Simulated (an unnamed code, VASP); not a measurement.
# Cross-check of ZrSe2 between VASP and the unnamed code

Aim: how closely do two programs agree when they are given the same cell, functional and k mesh?

Method: plane waves, with VASP 6.6.1 beside it; band structure at B3LYP with an exact-exchange share of 0.2, in the unnamed code.

## 1. The structure

The structure is trigonal, space group P-3m1 (No. 164). The conventional cell has a = 3.811 Å, b = 3.811 Å, c = 6.400 Å, α = 90.00°, β = 90.00°, γ = 120.00°. Nearest to Zr lie 6 Se at 2.70 Å. Nearest to Se lie 3 Zr at 2.70 Å. Farther neighbours and most contacts between anions are not listed.

Structure file:

```xyz
3
Lattice="3.8112 0.0000 0.0000 -1.9056 3.3006 0.0000 0.0000 0.0000 6.3999" Properties=species:S:1:pos:R:3 pbc="T T T"
Zr    0.0000    0.0000    0.0000
Se    1.9056    1.1002    4.8376
Se    0.0000    2.2004    1.5623
```

## 2. VASP: band structure, B3LYP with an exact-exchange share of 0.2

Levels along a path test the potential and the projectors away from the mesh points.

Lines of VASP's logs that name or quote its potential files are left out.

The run reads the wave functions of an earlier VASP run, which isn't shown here.

Input file INCAR:

```
SYSTEM = ZrSe2
PREC = Accurate
ENCUT = 400
EDIFF = 1E-06
NELM = 100
ISMEAR = 0
SIGMA = 0.02
LREAL = .FALSE.
ALGO = Normal
LHFCALC = .TRUE.
AEXX = 0.2
GGA = B3
AGGAX = 0.72
AGGAC = 0.81
ALDAC = 0.19
LASPH = .TRUE.
NBANDS = 18
PRECFOCK = Fast
HFRCUT = -1
LORBIT = 11
LWAVE = .FALSE.
LCHARG = .FALSE.
KPAR = 4
```

Input file POSCAR:

```
ZrSe2
1.0
    3.8111525102      0.0000000000      0.0000000000
   -1.9055762551      3.3005548915      0.0000000000
    0.0000000000      0.0000000000      6.3999068900
Zr Se
1 2
Direct
    0.0000000000      0.0000000000      0.0000000000
    0.6666666700      0.3333333300      0.7558824100
    0.3333333300      0.6666666700      0.2441175900
```

Input file KPOINTS:

```
Automatic mesh
0
Gamma
4 4 2
0 0 0
```

Input file KPOINTS_OPT:

```
Line mode
6
Line-mode
Reciprocal
  0.00000000   0.00000000   0.00000000 GAMMA
  0.50000000   0.00000000   0.00000000 M

  0.50000000   0.00000000   0.00000000 M
  0.33333333   0.33333333   0.00000000 K

  0.33333333   0.33333333   0.00000000 K
  0.00000000   0.00000000   0.00000000 GAMMA

  0.00000000   0.00000000   0.00000000 GAMMA
  0.00000000   0.00000000   0.50000000 A

  0.00000000   0.00000000   0.50000000 A
  0.50000000   0.00000000   0.50000000 L

  0.50000000   0.00000000   0.50000000 L
  0.33333333   0.33333333   0.50000000 H

  0.33333333   0.33333333   0.50000000 H
  0.00000000   0.00000000   0.50000000 A

  0.50000000   0.00000000   0.50000000 L
  0.50000000   0.00000000   0.00000000 M

  0.33333333   0.33333333   0.00000000 K
  0.33333333   0.33333333   0.50000000 H
```

PAW data sets: Zr_sv and Se (PBE family, release 64).

Started as:

```sh
$ mpirun -np 4 vasp_std
```

Numbers of over 12 decimals in the logs are rounded to 6 here.

Output:

```text
[banner, memory and clock lines left out]
running    4 mpi-ranks, on    1 nodes
 distrk:  each k-point on    1 cores,    4 groups
 distr:  one band on    1 cores,    1 groups

 POSCAR found type information on POSCAR ZrSe
 POSCAR found :  2 types and       3 ions
|                                                                             |
|               ----> ADVICE to this user running VASP <----                  |
|                                                                             |
|     You enforced a specific xc type in the INCAR file but a different       |
|     [... a line on the potential file left out ...]
|     I HOPE YOU KNOW WHAT YOU ARE DOING!                                     |
|                                                                             |

 LDA part: xc-table for (Slater(with rela. corr.)+VWN3), standard interpolation
 found WAVECAR, reading the header
 POSCAR, INCAR and KPOINTS ok, starting setup
 FFT: planning ... GRIDC
 FFT: planning ... GRID_SOFT
 FFT: planning ... GRID
 HFRCUT set to (new)   8.504056
 reading WAVECAR
 the WAVECAR file was read successfully
 initial charge from wavefunction
 entering main loop
       N       E                     dE             d eps       ncg     rms          rms(c)
DAV:   1    -0.225116833616E+02   -0.22512E+02   -0.10527E+00   312   0.666E+00    0.198E+00
DAV:   2    -0.224567750956E+02    0.54908E-01   -0.99100E-02   298   0.246E+00    0.122E+00
DAV:   3    -0.224570845621E+02   -0.30947E-03   -0.64221E-02   326   0.122E+00    0.793E-01
DAV:   4    -0.224589463926E+02   -0.18618E-02   -0.41086E-03   350   0.411E-01    0.500E-01
DAV:   5    -0.224582496332E+02    0.69676E-03   -0.21876E-03   310   0.289E-01    0.282E-01
DAV:   6    -0.224583867385E+02   -0.13711E-03   -0.51511E-04   370   0.112E-01    0.156E-01
DAV:   7    -0.224583625065E+02    0.24232E-04   -0.47503E-05   314   0.460E-02    0.954E-02
DAV:   8    -0.224583634692E+02   -0.96274E-06   -0.29958E-05   360   0.249E-02    0.571E-02
DAV:   9    -0.224583652738E+02   -0.18046E-05   -0.22515E-06   270   0.106E-02    0.321E-02
DAV:  10    -0.224583655505E+02   -0.27669E-06   -0.10250E-06   194   0.718E-03
   1 F= -.22458366E+02 E0= -.22458366E+02  d E =-.531735E-68
 Start KPOINTS_OPT (optional k-point list driver)
k-point batch [1-8\54]
       N       E                     dE             ncg
DAV:   1    -0.753084970318E+03   -0.42423E+04      288
DAV:   2    -0.214154507279E+04   -0.13885E+04      358
DAV:   3    -0.226108648946E+04   -0.11954E+03      524
DAV:   4    -0.226456465166E+04   -0.34782E+01      380
DAV:   5    -0.226466089368E+04   -0.96242E-01      454
DAV:   6    -0.226466371401E+04   -0.28203E-02      432
DAV:   7    -0.226466375486E+04   -0.40855E-04      456
DAV:   8    -0.226466375574E+04   -0.88096E-06      342
[...]
k-point batch [49-54\54]
       N       E                     dE             ncg
DAV:   1     0.718266289858E+03   -0.52953E+04      224
DAV:   2    -0.263150422832E+03   -0.98142E+03      252
DAV:   3    -0.330973247273E+03   -0.67823E+02      348
DAV:   4    -0.333126573010E+03   -0.21533E+01      288
DAV:   5    -0.333189086970E+03   -0.62514E-01      302
DAV:   6    -0.333191145452E+03   -0.20585E-02      320
DAV:   7    -0.333191182608E+03   -0.37156E-04      304
DAV:   8    -0.333191183326E+03   -0.71870E-06      256
```

Hardware: 4 MPI ranks of Intel Xeon 6975P-C (Granite Rapids), shared host.

From OUTCAR (step 2):

```text
ion  position               nearest neighbor table
   1  0.000  0.000  0.000-   2 2.70   3 2.70   3 2.70   2 2.70   2 2.70   3 2.70
   2  0.667  0.333  0.756-   1 2.70   1 2.70   1 2.70
   3  0.333  0.667  0.244-   1 2.70   1 2.70   1 2.70

  LATTYP: Found a hexagonal cell.
 ALAT       =     3.8111525102
 C/A-ratio  =     1.6792576190

 Subroutine GETGRP returns: Found 12 space group operations
 (whereof 12 operations were pure point group operations)

The static configuration has the point symmetry D_3d.

 Found      8 irreducible k-points:

   k-points           NKPTS =      8   k-points in BZ     NKDIM =     32   number of bands    NBANDS=     18

   dimension x,y,z NGX =    28 NGY =   28 NGZ =   42
   dimension x,y,z NGXF=    56 NGYF=   56 NGZF=   84

   ENCUT  =  400.0 eV  29.40 Ry    5.42 a.u.   6.22  6.22 10.44*2*pi/ulx,y,z

   NELECT =      24.0000    total number of electrons

 k-points in reciprocal lattice and weights: Automatic mesh
   0.00000000  0.00000000  0.00000000       0.031
   0.25000000 -0.00000000  0.00000000       0.188
   0.50000000 -0.00000000  0.00000000       0.094
   0.25000000  0.25000000  0.00000000       0.188
   0.00000000  0.00000000  0.50000000       0.031
   0.25000000 -0.00000000  0.50000000       0.188
   0.50000000 -0.00000000  0.50000000       0.094
   0.25000000  0.25000000  0.50000000       0.188

  exchange ACFDT corr.  =         0.00000000  see jH, gK, PRB 81, 115126

 average (electrostatic) potential at core
       1 -76.8462       2 -50.2106       3 -50.2106

 E-fermi :   3.5892

 k-point     1 :       0.0000    0.0000    0.0000
  band No.  band energies     occupation
    ...
      8       0.4565      2.00000
      9       0.4565      2.00000
     10       3.2332      2.00000
     11       3.3443      2.00000
     12       3.3443      2.00000
     13       5.5951      0.00000
     14       5.5951      0.00000
     15       6.1890      0.00000
     16       8.8943      0.00000
     17       8.8943      0.00000
    ...

 k-point     2 :       0.2500   -0.0000    0.0000
  band No.  band energies     occupation
    ...
      8      -0.0479      2.00000
      9       0.5489      2.00000
     10       0.6837      2.00000
     11       2.2785      2.00000
     12       2.7422      2.00000
     13       5.4196      0.00000
     14       6.7028      0.00000
     15       6.9276      0.00000
     16       8.6887      0.00000
     17       8.9630      0.00000
    ...

 k-point     3 :       0.5000   -0.0000    0.0000
  band No.  band energies     occupation
    ...
      8       0.2021      2.00000
      9       0.5875      2.00000
     10       0.6483      2.00000
     11       1.2558      2.00000
     12       2.0049      2.00000
     13       5.0887      0.00000
     14       7.1315      0.00000
     15       7.5132      0.00000
     16       9.4604      0.00000
     17       9.5735      0.00000
    ...

  energy-cutoff  :      400.00
  volume of cell :       80.50
      direct lattice vectors                 reciprocal lattice vectors
     3.811152510  0.000000000  0.000000000     0.262387820  0.151489679  0.000000000
    -1.905576255  3.300554892  0.000000000     0.000000000  0.302979357  0.000000000
     0.000000000  0.000000000  6.399906890     0.000000000  0.000000000  0.156252273

 POSITION                                       TOTAL-FORCE (eV/Angst)
 -----------------------------------------------------------------------------------
      0.00000      0.00000      0.00000         0.000000      0.000000      0.000000
      1.90558      1.10018      4.83758        -0.000000     -0.000000     -0.064226
     -0.00000      2.20037      1.56233         0.000000      0.000000      0.064226
 -----------------------------------------------------------------------------------
    total drift:                               -0.000000      0.000000      0.000000

  FREE ENERGIE OF THE ION-ELECTRON SYSTEM (eV)
  ---------------------------------------------------
  free  energy   TOTEN  =       -22.4583655505 eV

  energy  without entropy=      -22.4583655505  energy(sigma->0) =      -22.45836555

 total charge
# of ion       s       p       d       tot
------------------------------------------
    1        2.165   6.014   1.360   9.539
    2        1.477   2.476   0.026   3.979
    3        1.477   2.476   0.026   3.979
--------------------------------------------------
tot          5.119  10.966   1.412  17.496

[... 3 further parts left out ...]
```

The k-mesh is coarse for unscreened exact exchange, which converges slowly with it. Spin-orbit coupling is off here; it would split degenerate levels.

(Continued in part 2 of 2.)

[Lines on the potential files, build, host, timing and source positions are cut from VASP's logs without a mark.]

[Logs are printed without paths, hosts, clocks, repeated set-up lines and the standing remarks that a program may print on its own settings, such as how far it seeks lower states.]

[Hosts, paths, dates, database ids (printed as entryN), source tags and the programs' standing remarks are cut or masked in the printed files.]
